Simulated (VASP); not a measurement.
## A few sheets of TiTe2: what the settings do to the work function

Aim: find which settings matter for a slab model of a few sheets of TiTe2, and what they cost.

Program: VASP 6.6.1. Level of theory: LDA, no spin polarisation; plane waves and PAW (Te, Ti), in the first sound run; inputs show where later runs differ. Results are calculated unless marked as measured.

## (1) The structure

The cell holds 6 atoms: 4 Te and 2 Ti. Cell: a = 3.777 Å, b = 3.777 Å, c = 24.913 Å, α = 90.0°, β = 90.0°, γ = 120.0°. It derives from TiTe2. a few sheets cut from a layered arrangement of the crystal. Vacuum lies along c.

Structure file:

```
Te Ti
1.0
     3.77700    0.00000    0.00000
    -1.88850    3.27098    0.00000
     0.00000    0.00000   24.91335
Te Ti
4 2
Direct
  0.66667 0.33333 0.69896
  0.33333 0.66667 0.56187
  0.66667 0.33333 0.43813
  0.33333 0.66667 0.30104
  0.00000 0.00000 0.63041
  0.00000 0.00000 0.36959
```

## (2) The base run

The base run sets the number that all others are held against.

Input file INCAR:

```
SYSTEM = TiTe2
PREC = Normal
ENCUT = 350
EDIFF = 1E-06
NELM = 120
ISMEAR = 0
SIGMA = 0.05
LREAL = .FALSE.
ALGO = Normal
GGA = CA
NBANDS = 22
LASPH = .TRUE.
LORBIT = 11
LWAVE = .FALSE.
LCHARG = .FALSE.
KPAR = 4
IDIPOL = 3
LDIPOL = .TRUE.
DIPOL = 0.5 0.5 0.5
LVHAR = .TRUE.
LVACPOTAV = .TRUE.
NEDOS = 1500
```

Input file POSCAR:

```
TiTe2
1.0
    3.7770000000      0.0000000000      0.0000000000
   -1.8885000000      3.2709779500      0.0000000000
    0.0000000000      0.0000000000     24.9133488000
Te Ti
4 2
Direct
    0.6666666670      0.3333333330      0.6989565690
    0.3333333330      0.6666666670      0.5618674600
    0.6666666670      0.3333333330      0.4381325400
    0.3333333330      0.6666666670      0.3010434310
    0.0000000000      0.0000000000      0.6304120140
    0.0000000000      0.0000000000      0.3695879860
```

Input file KPOINTS:

```
Automatic mesh
0
Gamma
9 9 1
0 0 0
```

PAW data sets: Te and Ti (PBE family, release 64).

On the command line:

```bash
$ mpirun -np 4 vasp_std
```

The program printed:

```text
[banner, memory and clock lines left out]
running    4 mpi-ranks, on    1 nodes
 distrk:  each k-point on    1 cores,    4 groups
 distr:  one band on    1 cores,    1 groups

 POSCAR found type information on POSCAR TeTi
 POSCAR found :  2 types and       6 ions
|                                                                             |
|               ----> ADVICE to this user running VASP <----                  |
|                                                                             |
|     You enforced a specific xc type in the INCAR file but a different       |
|     [... a line on the potential file left out ...]
|     I HOPE YOU KNOW WHAT YOU ARE DOING!                                     |
|                                                                             |

 LDA part: xc-table for (Slater(with rela. corr.)+CA(PZ))
 , standard interpolation
 POSCAR, INCAR and KPOINTS ok, starting setup
 FFT: planning ... GRIDC
 FFT: planning ... GRID_SOFT
 FFT: planning ... GRID
 WAVECAR not read
 entering main loop
       N       E                     dE             d eps       ncg     rms          rms(c)
DAV:   1     0.179146153862E+03    0.17915E+03   -0.83887E+03   528   0.809E+02
DAV:   2    -0.162061875778E+02   -0.19535E+03   -0.18646E+03   696   0.190E+02
DAV:   3    -0.399113671188E+02   -0.23705E+02   -0.22500E+02   716   0.701E+01
DAV:   4    -0.410049490230E+02   -0.10936E+01   -0.10839E+01   760   0.165E+01
DAV:   5    -0.410265066467E+02   -0.21558E-01   -0.21535E-01   724   0.269E+00    0.192E+01
DAV:   6    -0.407723877952E+02    0.25412E+00   -0.59508E+01   684   0.406E+01    0.183E+01
DAV:   7    -0.382056880711E+02    0.25667E+01   -0.74279E+01   750   0.607E+01    0.121E+01
DAV:   8    -0.371261374805E+02    0.10796E+01   -0.36811E+00   580   0.100E+01    0.689E+00
DAV:   9    -0.362388951075E+02    0.88724E+00   -0.29619E+00   730   0.103E+01    0.213E+00
DAV:  10    -0.362245142055E+02    0.14381E-01   -0.58032E-02   658   0.138E+00    0.148E+00
DAV:  11    -0.362103255257E+02    0.14189E-01   -0.31687E-02   688   0.121E+00    0.777E-01
DAV:  12    -0.362084059239E+02    0.19196E-02   -0.70273E-03   650   0.517E-01    0.206E-01
DAV:  13    -0.362082777068E+02    0.12822E-03   -0.21445E-03   776   0.264E-01    0.102E-01
DAV:  14    -0.362082375245E+02    0.40182E-04   -0.41462E-04   540   0.123E-01    0.737E-02
DAV:  15    -0.362084225855E+02   -0.18506E-03   -0.58159E-04   622   0.126E-01    0.733E-02
DAV:  16    -0.362084814805E+02   -0.58895E-04   -0.39468E-05   594   0.439E-02    0.483E-02
DAV:  17    -0.362085774155E+02   -0.95935E-04   -0.37194E-05   560   0.311E-02    0.345E-02
DAV:  18    -0.362086814679E+02   -0.10405E-03   -0.31843E-05   546   0.224E-02    0.218E-02
DAV:  19    -0.362087127887E+02   -0.31321E-04   -0.31948E-06   462   0.838E-03    0.134E-02
DAV:  20    -0.362087612201E+02   -0.48431E-04   -0.56839E-06   474   0.821E-03    0.610E-03
DAV:  21    -0.362087895942E+02   -0.28374E-04   -0.40727E-06   494   0.112E-02    0.107E-02
DAV:  22    -0.362088109350E+02   -0.21341E-04   -0.11031E-06   354   0.569E-03    0.618E-03
DAV:  23    -0.362088159897E+02   -0.50547E-05   -0.21296E-07   264   0.192E-03    0.471E-03
DAV:  24    -0.362088196621E+02   -0.36724E-05   -0.77604E-07   304   0.597E-03    0.323E-03
DAV:  25    -0.362088231780E+02   -0.35159E-05   -0.85977E-07   340   0.336E-03    0.193E-03
DAV:  26    -0.362088232353E+02   -0.57298E-07   -0.99520E-08   264   0.210E-03
|                                                                             |
|           W    W    AA    RRRRR   N    N  II  N    N   GGGG   !!!           |
|           W    W   A  A   R    R  NN   N  II  NN   N  G    G  !!!           |
|           W    W  A    A  R    R  N N  N  II  N N  N  G       !!!           |
|           W WW W  AAAAAA  RRRRR   N  N N  II  N  N N  G  GGG   !            |
|           WW  WW  A    A  R   R   N   NN  II  N   NN  G    G                |
|           W    W  A    A  R    R  N    N  II  N    N   GGGG   !!!           |
|                                                                             |
|     Did not find any points to average over, which means that no vacuum     |
|     field-free region was found. Please increase the size of  your cell     |
|     in the dimension of the dipole correction to obtain accurate            |
|     workfunction values.                                                    |
|                                                                             |

   1 F= -.36208823E+02 E0= -.36205934E+02  d E =-.577939E-02
```

Elapsed: 7.4 s, on 4 MPI ranks of Intel Xeon 6975P-C (Granite Rapids), shared host; peak memory 0.74 GiB.

The logs omit lines about the potential files and the build; timing stands in the text.

From OUTCAR (step 2):

```text
ion  position               nearest neighbor table
   1  0.667  0.333  0.699-   5 2.77   5 2.77   5 2.77
   2  0.333  0.667  0.562-   5 2.77   5 2.77   5 2.77
   3  0.667  0.333  0.438-   6 2.77   6 2.77   6 2.77
   4  0.333  0.667  0.301-   6 2.77   6 2.77   6 2.77
   5  0.000  0.000  0.630-   2 2.77   2 2.77   2 2.77   1 2.77   1 2.77   1 2.77
   6  0.000  0.000  0.370-   3 2.77   3 2.77   3 2.77   4 2.77   4 2.77   4 2.77

  LATTYP: Found a hexagonal cell.
 ALAT       =     3.7770000000
 C/A-ratio  =     6.5960679905

 Subroutine GETGRP returns: Found 12 space group operations
 (whereof 12 operations were pure point group operations)

The static configuration has the point symmetry D_3d.

 Found     12 irreducible k-points:

   k-points           NKPTS =     12   k-points in BZ     NKDIM =     12   number of bands    NBANDS=     22

   dimension x,y,z NGX =    18 NGY =   18 NGZ =  120
   dimension x,y,z NGXF=    36 NGYF=   36 NGZF=  240

   ENCUT  =  350.0 eV  25.72 Ry    5.07 a.u.   5.76  5.76 38.00*2*pi/ulx,y,z

   NELECT =      32.0000    total number of electrons

 k-points in reciprocal lattice and weights: Automatic mesh
   0.00000000  0.00000000  0.00000000       0.012
   0.11111111  0.00000000  0.00000000       0.074
   0.22222222  0.00000000  0.00000000       0.074
   0.33333333  0.00000000  0.00000000       0.074
   0.44444444  0.00000000  0.00000000       0.074
   0.11111111  0.11111111  0.00000000       0.074
   0.22222222  0.11111111  0.00000000       0.148
   0.33333333  0.11111111  0.00000000       0.148
   0.44444444  0.11111111  0.00000000       0.074
   0.22222222  0.22222222  0.00000000       0.074
   0.33333333  0.22222222  0.00000000       0.148
   0.33333333  0.33333333  0.00000000       0.025

 dipolmoment           0.000000      0.000000      0.000000 electrons x Angstroem

 average (electrostatic) potential at core
       1 -93.2597       2 -93.4057       3 -93.4057       4 -93.2597       5 -29.5389
       6 -29.5389

 E-fermi :   0.2515

 k-point     1 :       0.0000    0.0000    0.0000
  band No.  band energies     occupation
    ...
      8      -1.3147      2.00000
      9      -1.3147      2.00000
     10      -1.2772      2.00000
     11      -1.2772      2.00000
     12      -0.1459      2.00000
     13       0.6364      0.00000
     14       0.6364      0.00000
     15       0.6422      0.00000
     16       0.6422      0.00000
     17       0.7148      0.00000
    ...

 k-point     2 :       0.1111    0.0000    0.0000
  band No.  band energies     occupation
    ...
     11      -0.9368      2.00000
     12      -0.2714      2.00000
     13      -0.1150      2.00000
     14       0.0316      2.00000
     15       0.2422      1.20598
     16       0.3158      0.06893
     17       0.6475      0.00000
     18       0.8016      0.00000
     19       1.3682      0.00000
     20       1.4859      0.00000
    ...

 k-point     3 :       0.2222    0.0000    0.0000
  band No.  band energies     occupation
    ...
     12      -1.2236      2.00000
     13      -0.8560      2.00000
     14      -0.2474      2.00000
     15      -0.1509      2.00000
     16      -0.1182      2.00000
     17       0.4586      0.00000
     18       0.5841      0.00000
     19       1.4188      0.00000
     20       1.5692      0.00000
     21       1.7065      0.00000
    ...

  Total       -4.5913706     -4.5913706     -2.6173918      0.0000000      0.0000000      0.0000000
  in kB      -23.8999073    -23.8999073    -13.6245639      0.0000000      0.0000000      0.0000000
  external PRESSURE =     -20.4747929 kB  Pullay stress =       0.0000000 kB

  energy-cutoff  :      350.00
  volume of cell :      307.79
      direct lattice vectors                 reciprocal lattice vectors
     3.777000000  0.000000000  0.000000000     0.264760392  0.152859484  0.000000000
    -1.888500000  3.270977950  0.000000000     0.000000000  0.305718967  0.000000000
     0.000000000  0.000000000 24.913348800     0.000000000  0.000000000  0.040139124

 POSITION                                       TOTAL-FORCE (eV/Angst)
 -----------------------------------------------------------------------------------
      1.88850      1.09033     17.41335         0.000000     -0.000000     -0.260066
     -0.00000      2.18065     13.99800         0.000000     -0.000000      0.282072
      1.88850      1.09033     10.91535         0.000000      0.000000     -0.282072
     -0.00000      2.18065      7.50000        -0.000000      0.000000      0.260066
      0.00000      0.00000     15.70567        -0.000000     -0.000000     -0.137974
      0.00000      0.00000      9.20767        -0.000000      0.000000      0.137974
 -----------------------------------------------------------------------------------
    total drift:                                0.000000     -0.000000      0.000000

  FREE ENERGIE OF THE ION-ELECTRON SYSTEM (eV)
  ---------------------------------------------------
  free  energy   TOTEN  =       -36.2088232353 eV

  energy  without entropy=      -36.2030438425  energy(sigma->0) =      -36.20593354

 vacuum level on the upper side and lower side of the slab         5.483         5.483

 total charge
# of ion       s       p       d       tot
------------------------------------------
    1        1.392   1.992   0.033   3.416
    2        1.391   1.985   0.037   3.413
    3        1.391   1.985   0.037   3.413
    4        1.392   1.992   0.033   3.416
    5        0.393   0.578   2.392   3.363
    6        0.393   0.578   2.392   3.363
--------------------------------------------------
tot          6.352   9.110   4.922  20.384

[... 3 further parts left out ...]
```

This run has no spin polarisation, although Ti can carry a moment. The PAW data sets were made with PBE, though LDA sets exist; this is a small mismatch. The data set Ti keeps the semicore shell frozen, which is cheaper and a little less accurate.

Numbers from this step:

```yaml
electronic_cycles: 26
electrons: 32
free_energy_toten: -36.21 eV
energy_at_zero_smearing: -36.21 eV
fermi_energy: 0.2515 eV
metallic: yes
dipole_moment: 0, 0, 0 e·Å
vacuum_levels: 5.483, 5.483 eV
work_functions_of_the_upper_and_lower_face: 5.231, 5.231 eV
highest_filled_level_below_the_vacuum: 5.231 eV
```

Zero at the Fermi level. Planar average of the electrostatic potential against height:

height (Å), planar average of the electrostatic potential (eV) and a bar from the least value:
```
        0        5.2 ##############################
        1        5.2 ##############################
        2        5.2 ##############################
        3        5.2 ##############################
        4        5.2 ##############################
        5        5.2 ##############################
        6        4.4 #############################
        7       -8.5 ##########
        8       -9.8 ########
        9       -2.2 ###################
       10       -3.0 ##################
       11      -14.9 
       12        2.3 ##########################
       13        1.6 #########################
       14      -15.2 
       15       -2.4 ###################
       16       -2.1 ###################
       17      -11.4 ######
       18       -6.4 #############
       19        4.6 #############################
       20        5.2 ##############################
       21        5.2 ##############################
       22        5.2 ##############################
       23        5.2 ##############################
       24        5.2 ##############################
```

Density of states in the PAW spheres, an atom over height of the layer and energy from the Fermi level.

Ten even steps from '_' (0.00 states/eV) to '@' (2.20 states/eV), each cell a mean:
```
__@@____@@__
__--____--__
..::....::..
............
::--::::--::
--##----##--
--++::::++--
::--::::--::
..::....::..
............
::::....::::
....::::....
....::::....
____________
____________
____________
____________
____________
____________
____________
____________
____________
```
Columns: height of the layer (Å) from 7.5 to 17.4 (not evenly spaced); rows upwards: energy from the Fermi level (eV) from -7.9 to 0.5.

Force by atom:

```tsv
atom	x (eV/Å)	y (eV/Å)	z (eV/Å)	size
Te1	0.000	0.000	-0.260	0.260
Te2	0.000	0.000	0.282	0.282
Te3	0.000	0.000	-0.282	0.282
Te4	0.000	0.000	0.260	0.260
Ti5	0.000	0.000	-0.138	0.138
Ti6	0.000	0.000	0.138	0.138
```

The highest filled level lies 5.23 eV below the vacuum at the upper face.

The map of layer states is cut here 0.5 eV above the Fermi level, so it leaves out the states above that.

(Part 1 of 5 ends here.)

[Lines on the potential files, build, host, timing and source positions are cut from VASP's logs without a mark.]

[Logs are printed without paths, hosts, clocks, repeated set-up lines and the standing remarks that a program may print on its own settings, such as how far it seeks lower states.]

[Hosts, paths, dates, database ids (printed as entryN), source tags and the programs' standing remarks are cut or masked in the printed files.]

[Runs that stopped without an error message from VASP are left out.]

[In band tables of VASP the shares of atoms and orbitals are scaled to a sum of 1 inside the atoms' spheres.]
